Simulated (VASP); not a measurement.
# VASP 6.6.1 run: LaAs

INCAR

```
LREAL = .FALSE.
PREC = Single
NBANDS = 15
EDIFF = 1E-7
ISMEAR = -1
LWAVE = .FALSE.
ISIF = 2
NSW = 0
LCHARG = .FALSE.
NELM = 59
ENCUT = 520
SIGMA = 0.02
LASPH = .FALSE.
IBRION = -1
METAGGA = RSCAN
```

KPOINTS

```
KPOINTS created by Atomic Simulation Environment
0
Gamma
8 8 8
0 0 0
```

POSCAR

```
La As
 1.0000000000000000
     0.0000000000000000    3.2444116169999999    3.1020285085000001
     3.1020285085000001    0.0000000000000000    3.1020285085000001
     3.1020285085000001    3.2444116169999999    0.0000000000000000
 La  As
   1   1
Cartesian
  3.1020285084999997  3.2444116169999999  3.1020285084999997
  0.0000000000000000  0.0000000000000000  0.0000000000000000
```

The recommended PBE PAW datasets give the neutral cell 16 valence electrons.

Command

```
mpirun -np 1 vasp_std
```

OSZICAR

```
N       E                     dE             d eps       ncg     rms          rms(c)
DAV:   1     0.622476221319E+02    0.62248E+02   -0.63166E+03  1786   0.139E+03
DAV:   2    -0.710398408202E+02   -0.13329E+03   -0.12373E+03  2200   0.213E+02
DAV:   3    -0.836770669384E+02   -0.12637E+02   -0.12275E+02  2484   0.982E+01
DAV:   4    -0.844910317122E+02   -0.81396E+00   -0.81112E+00  3295   0.171E+01
DAV:   5    -0.845248375506E+02   -0.33806E-01   -0.33795E-01  2265   0.297E+00    0.353E+00
DAV:   6    -0.806124250320E+02    0.39124E+01   -0.14311E+00  2821   0.733E+00    0.224E+00
DAV:   7    -0.806477642795E+02   -0.35339E-01   -0.89487E-01  3175   0.535E+00    0.936E-01
DAV:   8    -0.806433117587E+02    0.44525E-02   -0.23570E-01  3159   0.295E+00    0.705E-01
DAV:   9    -0.806475089373E+02   -0.41972E-02   -0.32034E-02  2842   0.117E+00    0.199E-01
DAV:  10    -0.806467541796E+02    0.75476E-03   -0.67459E-03  3216   0.669E-01    0.941E-02
DAV:  11    -0.806468933179E+02   -0.13914E-03   -0.11914E-03  3252   0.281E-01    0.371E-02
DAV:  12    -0.806468831301E+02    0.10188E-04   -0.24431E-04  3288   0.149E-01    0.858E-03
DAV:  13    -0.806468842547E+02   -0.11245E-05   -0.12483E-05  2912   0.289E-02    0.691E-03
DAV:  14    -0.806468845709E+02   -0.31620E-06   -0.67280E-06  2532   0.170E-02    0.197E-03
DAV:  15    -0.806468848081E+02   -0.23727E-06   -0.21576E-06  3406   0.114E-02    0.580E-04
DAV:  16    -0.806468847719E+02    0.36229E-07   -0.75207E-08  1430   0.206E-03
   1 F= -.80646885E+02 E0= -.80646845E+02  d E =-.791356E-04
```

Standard output (part)

```
POSCAR found type information on POSCAR LaAs
 POSCAR found :  2 types and       2 ions
 LDA part: xc-table for (None), standard interpolation
 POSCAR, INCAR and KPOINTS ok, starting setup
 WAVECAR not read
 entering main loop
```

From OUTCAR

```
k-points           NKPTS =     59   k-points in BZ     NKDIM =     59   number of bands    NBANDS=     15

   NELECT =      16.0000    total number of electrons

   dimension x,y,z NGX =    36 NGY =   36 NGZ =   36
   dimension x,y,z NGXF=    36 NGYF=   36 NGZF=   36

  energy-cutoff  :      520.00
  volume of cell :       62.44
      direct lattice vectors                 reciprocal lattice vectors
     0.000000000  3.244411617  3.102028509    -0.161184850  0.154111148  0.161184850
     3.102028509  0.000000000  3.102028509     0.161184850 -0.154111148  0.161184850
     3.102028509  3.244411617  0.000000000     0.161184850  0.154111148 -0.161184850

 k-points in reciprocal lattice and weights: KPOINTS created by Atomic Simulation Env
   0.00000000  0.00000000  0.00000000       0.002
   0.12500000  0.00000000  0.00000000       0.016
   0.25000000  0.00000000  0.00000000       0.016
   0.37500000  0.00000000  0.00000000       0.016
   0.50000000  0.00000000  0.00000000       0.008
   0.12500000  0.12500000  0.00000000       0.008
   0.25000000  0.12500000  0.00000000       0.031
   0.37500000  0.12500000 -0.00000000       0.031
   ...

 E-fermi :   5.4628

 k-point     1 :       0.0000    0.0000    0.0000
  band No.  band energies     occupation
      1     -28.1071      2.00000
      2     -11.2420      2.00000
      3     -11.2264      2.00000
      4     -11.2264      2.00000
      5      -4.8059      2.00000
      6       5.3011      1.99939
      7       5.4092      1.87155
      8       5.4092      1.87151
      9       6.9908      0.00000
     10       7.3144      0.00000
     11       7.3144      0.00000
     12       7.7068      0.00000
     13       7.8524      0.00000
     14       8.0590      0.00000
     15       8.2844      0.00000

 k-point     2 :       0.1250    0.0000    0.0000
  band No.  band energies     occupation
      1     -28.1030      2.00000
      2     -11.3048      2.00000
      3     -11.2432      2.00000
      4     -11.2279      2.00000
      5      -4.6478      2.00000
      6       4.6623      2.00000
      7       4.9311      2.00000
      8       4.9866      2.00000
      9       7.1410      0.00000
     10       7.3558      0.00000
     11       7.4721      0.00000
     12       7.9600      0.00000
     13       8.0145      0.00000
     14       8.1502      0.00000
     15       8.2929      0.00000

 k-point     3 :       0.2500    0.0000    0.0000
  band No.  band energies     occupation
      1     -28.0932      2.00000
      2     -11.4726      2.00000
      3     -11.2582      2.00000
      4     -11.2315      2.00000
      5      -4.2580      2.00000
      6       3.5025      2.00000
      7       4.2641      2.00000
      8       4.2940      2.00000
      9       7.3041      0.00000
     10       7.6895      0.00000
     11       7.7786      0.00000
     12       8.1221      0.00000
     13       8.1685      0.00000
     14       8.1985      0.00000
     15       8.2982      0.00000

 ...

  Total       -0.5299680     -2.1716915     -0.5299680      0.0000000      0.0000000      0.0000000
  in kB      -13.5988677    -55.7251441    -13.5988677      0.0000000      0.0000000      0.0000000
  external PRESSURE =     -27.6409598 kB  Pullay stress =       0.0000000 kB

 POSITION                                       TOTAL-FORCE (eV/Angst)
 -----------------------------------------------------------------------------------
      3.10203      3.24441      3.10203        -0.000000      0.000000      0.000000
      0.00000      0.00000      0.00000         0.000000      0.000000     -0.000000
 -----------------------------------------------------------------------------------
    total drift:                                0.000000     -0.000000      0.000000

  FREE ENERGIE OF THE ION-ELECTRON SYSTEM (eV)
  ---------------------------------------------------
  free  energy   TOTEN  =       -80.6468847719 eV

  energy  without entropy=      -80.6468056363  energy(sigma->0) =      -80.64684520
```

It converged. Results: gap between bands v and c on the k mesh 0.12 eV; least direct gap on the k mesh 0.44 eV; pressure -2.8 GPa. Band v is the last that the valence electrons fill when counted band by band, and c is the next.

On sound settings PBE gives a gap of -0.12 eV on its mesh and a pressure of -2.7 GPa for the intended cell.

The run took about 3 min on one core of a shared host (Intel Xeon Platinum 8488C) and held 0.19 GiB at most.
